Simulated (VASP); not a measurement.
# TaO2 (P4_2/mnm) in VASP: a series of runs

The runs below take TaO2 through single point, with PBEsol.

All numbers are computed with VASP 6.6.1; they aren't measurements. Logs are shortened: lines on timing, memory, paths and dates and some standing lists are left out, and cuts for length are marked.

**1. The cell of the first run**

Symmetry: P4_2/mnm, No. 136, tetragonal system. Conventional cell: a = 4.753 Å, b = 4.753 Å, c = 2.851 Å, α = 90.00°, β = 90.00°, γ = 90.00°. Ta (site symmetry mmm) has 6 O at 1.93 to 2.02 Å within 2.6 Å. O (site symmetry m2m) has 3 Ta at 1.93 to 2.02 Å within 2.6 Å.

**2. Single point, PBEsol (strain -0.040 along x and y, +0.000 along z)**

File INCAR:

```
PREC = Accurate
ENCUT = 520
EDIFF = 1E-7
ISMEAR = 0
SIGMA = 0.15
LREAL = False
LASPH = True
NELM = 100
ALGO = Normal
ISIF = 2
LWAVE = False
LCHARG = False
GGA = PS
NBANDS = 32
```

File KPOINTS:

```
Automatic mesh
0
Gamma
  10 10 16
```

File POSCAR:

```
TaO2
1.0
    4.7529069856      0.0000000000      0.0000000000
    0.0000000000      4.7529069856      0.0000000000
    0.0000000000      0.0000000000      2.8508241395
Ta O
2 4
Direct
    0.0000000000      0.0000000000      0.5000000000
    0.5000000000      0.5000000000      0.0000000000
    0.7134360094      0.2865639906      0.5000000000
    0.2865639906      0.7134360094      0.5000000000
    0.2134360094      0.2134360094      0.0000000000
    0.7865639906      0.7865639906      0.0000000000
```

Potentials or basis: VASP PAW PBE potentials, release 64 (Ta_pv, O).

Started as:

```sh
$ cat potpaw_PBE.64/Ta_pv/POTCAR potpaw_PBE.64/O/POTCAR > POTCAR
$ mpirun -np 1 vasp_std > vasp.out
```

OUTCAR:

```text
PREC = Accurate
   ENCUT = 520
   EDIFF = 1E-7
   ISMEAR = 0
   LREAL = False
   LASPH = True
   NELM = 100
   ISIF = 2
   GGA = PS

 ion  position               nearest neighbor table
   1  0.000  0.000  0.500-   3 1.93   4 1.93   5 2.02   6 2.02   5 2.02   6 2.02
   2  0.500  0.500  0.000-   5 1.93   6 1.93   3 2.02   4 2.02   3 2.02   4 2.02
   3  0.713  0.287  0.500-   1 1.93   2 2.02   2 2.02
   4  0.287  0.713  0.500-   1 1.93   2 2.02   2 2.02
   5  0.213  0.213  0.000-   2 1.93   1 2.02   1 2.02
   6  0.787  0.787  0.000-   2 1.93   1 2.02   1 2.02

  LATTYP: Found a simple tetragonal cell.
 ALAT       =     4.7529069856
 C/A-ratio  =     0.5998064233

  Lattice vectors:

 A1 = (   4.7529069856,   0.0000000000,   0.0000000000)
 A2 = (   0.0000000000,   4.7529069856,   0.0000000000)
 A3 = (   0.0000000000,   0.0000000000,   2.8508241395)

Analysis of symmetry for initial positions (statically):
=====================================================================
 Subroutine PRICEL returns:
 Original cell was already a primitive cell.

 Routine SETGRP: Setting up the symmetry group for a
 simple tetragonal supercell.

 Subroutine GETGRP returns: Found 16 space group operations
 (whereof  8 operations were pure point group operations)
 out of a pool of 16 trial point group operations.

The static configuration has the point symmetry D_2h.
 The point group associated with its full space group is D_4h.

Analysis of symmetry for dynamics (positions and initial velocities):
=====================================================================
 Subroutine PRICEL returns:
 Original cell was already a primitive cell.

 Routine SETGRP: Setting up the symmetry group for a
 simple tetragonal supercell.

 Subroutine GETGRP returns: Found 16 space group operations
 (whereof  8 operations were pure point group operations)
 out of a pool of 16 trial point group operations.

The dynamic configuration has the point symmetry D_2h.
 The point group associated with its full space group is D_4h.

 Subroutine INISYM returns: Found 16 space group operations
 (whereof  8 operations are pure point group operations),
 and found     1 'primitive' translations

----------------------------------------------------------------------------------------

                                     Primitive cell

  volume of cell :      64.4005

[... 99 lines left out ...]
   NSW    =      0    number of steps for IOM
   IBRION =     -1    ionic relax: 0-MD 1-quasi-New 2-CG
   NFREE  =      0    steps in history (QN), initial steepest desc. (CG)
   ISIF   =      2    stress and relaxation
   ISYM   =      2    0-nonsym 1-usesym 2-fastsym
   POTIM  = 0.5000    time-step for ionic-motion
   TEBEG  =    0.0;   TEEND  =   0.0 temperature during run
   PSTRESS=    0.0 pullay stress
   NELECT =      46.0000    total number of electrons
   NUPDOWN=      -1.0000    fix difference up-down
   EMIN   =  10.00;   EMAX   =-10.00  energy-range for DOS
   EFERMI =   0.00;   METHOD = LEGACY
   ISMEAR =     0;   SIGMA  =   0.15  broadening in eV -4-tet -1-fermi 0-gaus
   EFERMI_NEDOS =   21; number of points for ismear=-14 and -15
   IALGO  =     38    algorithm
   IMIX   =      4    mixing-type and parameters
     AMIX     =   0.40;   BMIX     =  1.00
     AMIX_MAG =   1.60;   BMIX_MAG =  1.00
  volume/ion in A,a.u.               =      10.73        72.43
  Fermi-wavevector in a.u.,A,eV,Ry     =   1.463405  2.765434 29.137599  2.141553
  Thomas-Fermi vector in A             =   2.579503
   LORBIT       =      0    0 simple, 1 ext, 2 COOP (PROOUT), +10 PAW based schemes
   GGA     = PS    functional components
   LHFCALC =     F    Hartree Fock is set to
   AEXX    =    0.0000 exact exchange contribution
   IVDW    =     0    specifies the selected vdW correction
   LEPSILON=     F    determine dielectric tensor
   LRPA    =     F    only Hartree local field effects (RPA)
 non-spin polarized calculation
 Gauss-broadening in eV      SIGMA  =   0.15
  energy-cutoff  :      520.00
  volume of cell :       64.40
 maximum number of plane-waves:      1763
 NGX is ok and might be reduce to    36
   NGX = 17   NGY = 17   NGZ = 11

 number of electron      46.0000003 magnetization

 Free energy of the ion-electron system (eV)
  ---------------------------------------------------
  ext. energy  EPLUGINS =         0.00000000
  ---------------------------------------------------
  free energy    TOTEN  =       -61.22866955 eV

  energy without entropy =      -61.20372624  energy(sigma->0) =      -61.21619790

 E-fermi :   6.7044     XC(G=0): -12.1804

 val. band max:        6.7041857073   @ k =   0.0000   0.0000   0.1875
 cond. band min:       6.7115481801   @ k =   0.2000   0.2000   0.3750
 fundamental gap:      0.0073624728
 Fermi energy:         6.7044005037

 k-point     1 :       0.0000    0.0000    0.0000
  band No.  band energies     occupation
      1     -29.8942      2.00000
      2     -29.8942      2.00000
      3     -29.4701      2.00000
      4     -29.4701      2.00000
      5     -29.1247      2.00000
      6     -29.0718      2.00000
[... 829 lines left out ...]
     31      13.2111      0.00000
     32      13.2128      0.00000

 [... further k-points ...]

------------------------ aborting loop because EDIFF is reached ----------------------------------------

  FORCE on cell =-STRESS in cart. coord.  units (eV):
  Direction    XX          YY          ZZ          XY          YZ          ZX
  --------------------------------------------------------------------------------------
  -------------------------------------------------------------------------------------
  Total       13.2307037     13.2307037      7.7987469     -0.0000000      0.0000000      0.0000000
  in kB      329.1580398    329.1580398    194.0199319     -0.0000000      0.0000000      0.0000000
  external PRESSURE =     284.1120038 kB  Pullay stress =       0.0000000 kB

 VOLUME and BASIS-vectors are now :
 -----------------------------------------------------------------------------
  energy-cutoff  :      520.00
  volume of cell :       64.40
      direct lattice vectors                 reciprocal lattice vectors
     4.752906986  0.000000000  0.000000000     0.210397553  0.000000000  0.000000000
     0.000000000  4.752906986  0.000000000     0.000000000  0.210397553  0.000000000
     0.000000000  0.000000000  2.850824139     0.000000000  0.000000000  0.350775759

 POSITION                                       TOTAL-FORCE (eV/Angst)
 -----------------------------------------------------------------------------------
      0.00000      0.00000      1.42541         0.000000      0.000000      0.000000
      2.37645      2.37645      0.00000         0.000000      0.000000      0.000000
      3.39089      1.36201      1.42541        -0.320833      0.320833     -0.000000
      1.36201      3.39089      1.42541         0.320833     -0.320833      0.000000
      1.01444      1.01444      0.00000        -0.320833     -0.320833      0.000000
      3.73847      3.73847      0.00000         0.320833      0.320833     -0.000000
 -----------------------------------------------------------------------------------
    total drift:                                0.000000     -0.000000     -0.000000

  FREE ENERGIE OF THE ION-ELECTRON SYSTEM (eV)
  ---------------------------------------------------
  free  energy   TOTEN  =       -61.2286695505 eV

  energy  without entropy=      -61.2037262398  energy(sigma->0) =      -61.21619790
```

OSZICAR:

```text
N       E                     dE             d eps       ncg     rms          rms(c)
DAV:   1     0.417041395078E+03    0.41704E+03   -0.26073E+04 12104   0.150E+03
DAV:   2    -0.429001849221E+02   -0.45994E+03   -0.44235E+03 14576   0.434E+02
DAV:   3    -0.695714745738E+02   -0.26671E+02   -0.26383E+02 15064   0.104E+02
DAV:   4    -0.698966980528E+02   -0.32522E+00   -0.32471E+00 14344   0.121E+01
DAV:   5    -0.699014317005E+02   -0.47336E-02   -0.47320E-02 15536   0.127E+00    0.480E+01
DAV:   6    -0.614557343525E+02    0.84457E+01   -0.36808E+01 14032   0.405E+01    0.203E+01
DAV:   7    -0.613001399206E+02    0.15559E+00   -0.15524E+00 13792   0.823E+00    0.129E+01
DAV:   8    -0.612355278357E+02    0.64612E-01   -0.19361E-01 14856   0.365E+00    0.246E+00
DAV:   9    -0.612287423633E+02    0.67855E-02   -0.18484E-02 13808   0.972E-01    0.151E-01
DAV:  10    -0.612286492154E+02    0.93148E-04   -0.18973E-03 15056   0.338E-01    0.292E-02
DAV:  11    -0.612286618437E+02   -0.12628E-04   -0.10613E-04 14016   0.702E-02    0.260E-02
DAV:  12    -0.612286697514E+02   -0.79077E-05   -0.17463E-05 14888   0.254E-02    0.769E-03
DAV:  13    -0.612286695935E+02    0.15793E-06   -0.16068E-06 15008   0.936E-03    0.510E-03
DAV:  14    -0.612286695505E+02    0.43004E-07   -0.17518E-07 10208   0.334E-03
   1 F= -.61228670E+02 E0= -.61216198E+02  d E =-.249433E-01
```

It took 13 min on 1 thread of AMD EPYC, shared host; peak memory 0.37 GiB.

What came out:

```yaml
Free_energy: -61.2287 eV
Pressure: 28.4 GPa
Largest_force: 0.454 eV/Å
Band_gap_on_the_k_mesh: zero (bands 23 and 24 overlap by 2.98 eV)
```

Forces on the atoms (eV/Å):
```
Ta   0.000  0.000  0.000
Ta   0.000  0.000  0.000
O   -0.321  0.321  0.000
O    0.321 -0.321  0.000
O   -0.321 -0.321  0.000
O    0.321  0.321  0.000
```

Caveat: the cell differs from its parent crystal (strain -0.040 along x and y, +0.000 along z); the stress differs along the axes, from 19 to 33 GPa; the PAW data sets were made with another functional, which shifts forces and pressure a little; spin-orbit coupling is left out, which moves the levels of the heavy elements.

**3. Single point, PBEsol (strain +0.000 along x and y, -0.040 along z)**

File INCAR:

```
SYSTEM = TaO2
  PREC = Accurate
  ENCUT = 520
  EDIFF = 1E-7
  ISMEAR = 0
  SIGMA = 0.15
  LREAL = .False.
  LASPH = .True.
  NELM = 100
  ALGO = Normal
  ISIF = 2
  LWAVE = .False.
  LCHARG = .False.
  GGA = PS
  NBANDS = 32
```

File KPOINTS:

```
regular mesh
0
Gamma
  10 10 16
  0 0 0
```

POSCAR, as its differences from that of step 2:

```diff
@@ -2,5 +2,5 @@
 1.0
-    4.7529069856      0.0000000000      0.0000000000
-    0.0000000000      4.7529069856      0.0000000000
-    0.0000000000      0.0000000000      2.8508241395
+    4.9509447767      0.0000000000      0.0000000000
+    0.0000000000      4.9509447767      0.0000000000
+    0.0000000000      0.0000000000      2.7367911739
 Ta O
```

Potentials or basis: VASP PAW PBE potentials, release 64 (Ta_pv, O).

Started as:

```sh
$ cat potpaw_PBE.64/Ta_pv/POTCAR potpaw_PBE.64/O/POTCAR > POTCAR
$ mpirun -np 1 vasp_std > vasp.out
```

Run time: 12 min. Hardware: 1 thread of AMD EPYC, shared host; peak memory 0.38 GiB.

The run converged. Its results:

```yaml
Free_energy: -61.5610 eV
Pressure: 13.8 GPa
Largest_force: 0.579 eV/Å
Band_gap_on_the_k_mesh: zero (bands 23 and 24 overlap by 3.01 eV)
```

Forces on the atoms (eV/Å):
```
Ta   0.000  0.000  0.000
Ta   0.000  0.000  0.000
O    0.410 -0.410  0.000
O   -0.410  0.410  0.000
O    0.410  0.410  0.000
O   -0.410 -0.410  0.000
```

Stress tensor (GPa, compression positive):
```
 8.72  0.00  0.00
 0.00  8.72  0.00
 0.00  0.00 23.90
```

Levels at points of the mesh, in eV from the Fermi level:
```csv
k point,band 20,band 21,band 22,band 23,band 24,band 25,band 26,band 27
"(0.00, 0.00, 0.00)",-4.02,-3.50,-3.27,-2.00,-1.69,0.61,2.30,2.30
"(0.50, 0.00, 0.00)",-4.16,-3.99,-3.99,-0.98,-0.98,2.59,2.59,3.06
"(0.50, 0.50, 0.00)",-4.74,-3.80,-3.80,-1.88,-1.88,2.36,2.36,3.04
"(0.00, 0.00, 0.50)",-5.46,-4.50,-4.50,1.12,1.12,1.72,1.72,5.32
"(0.50, 0.00, 0.50)",-4.96,-4.32,-4.32,-0.62,-0.62,2.33,2.33,5.11
"(0.50, 0.50, 0.50)",-4.66,-3.92,-3.92,0.60,0.60,1.22,1.22,5.28
```

Caveat: the cell differs from its parent crystal (strain +0.000 along x and y, -0.040 along z); the stress differs along the axes, from 9 to 24 GPa; the PAW data sets were made with another functional, which shifts forces and pressure a little; spin-orbit coupling is left out, which moves the levels of the heavy elements.

**4. Single point, PBEsol (strain -0.040 along x and y, +0.040 along z)**

File INCAR:

```
PREC = Accurate
ENCUT = 520
EDIFF = 1E-7
ISMEAR = 0
SIGMA = 0.15
LREAL = F
LASPH = T
NELM = 80
ALGO = Normal
ISIF = 2
LWAVE = F
LCHARG = F
GGA = PS
NBANDS = 32
```

File KPOINTS:

```
Automatic mesh
0
Gamma
  10 10 16
```

POSCAR, as its differences from that of step 3:

```diff
@@ -2,5 +2,5 @@
 1.0
-    4.9509447767      0.0000000000      0.0000000000
-    0.0000000000      4.9509447767      0.0000000000
-    0.0000000000      0.0000000000      2.7367911739
+    4.7529069856      0.0000000000      0.0000000000
+    0.0000000000      4.7529069856      0.0000000000
+    0.0000000000      0.0000000000      2.9648571051
 Ta O
```

Started as:

```sh
$ cat potpaw_PBE.64/Ta_pv/POTCAR potpaw_PBE.64/O/POTCAR > POTCAR
$ mpirun -np 1 vasp_std > vasp.out
```

It took 14 min on 1 thread of AMD EPYC, shared host; peak memory 0.38 GiB.

It converged, with:

- Free energy: -61.3739 eV
- Pressure: 14.7 GPa
- Largest force: 1.107 eV/Å
- Band gap on the k mesh: zero (bands 23 and 24 overlap by 2.78 eV)

Forces on the atoms (eV/Å):
```
Ta   0.000  0.000  0.000
Ta   0.000  0.000  0.000
O   -0.783  0.783  0.000
O    0.783 -0.783  0.000
O   -0.783 -0.783  0.000
O    0.783  0.783  0.000
```

Stress tensor (GPa, compression positive):
```
22.52  0.00  0.00
 0.00 22.52  0.00
 0.00  0.00 -0.83
```

Levels at points of the mesh, in eV from the Fermi level:
```tsv
k point	band 20	band 21	band 22	band 23	band 24	band 25	band 26	band 27
(0.00, 0.00, 0.00)	-4.41	-4.41	-3.65	-1.63	-1.04	0.29	1.10	1.10
(0.50, 0.00, 0.00)	-5.45	-4.42	-4.42	-0.54	-0.54	2.12	2.12	2.19
(0.50, 0.50, 0.00)	-5.05	-4.89	-4.89	-1.36	-1.36	1.20	1.20	2.55
(0.00, 0.00, 0.50)	-6.42	-4.88	-4.88	1.42	1.42	1.63	1.63	3.05
(0.50, 0.00, 0.50)	-5.57	-4.83	-4.83	-0.59	-0.59	2.38	2.38	3.16
(0.50, 0.50, 0.50)	-5.35	-4.31	-4.31	0.91	0.91	0.95	0.95	3.19
```

Caveat: the cell differs from its parent crystal (strain -0.040 along x and y, +0.040 along z); the stress differs along the axes, from -1 to 23 GPa; the PAW data sets were made with another functional, which shifts forces and pressure a little; spin-orbit coupling is left out, which moves the levels of the heavy elements.

(Part 1 of 2 ends here.)

The gap in the log of VASP goes by the Fermi energy; the results here count the filled bands.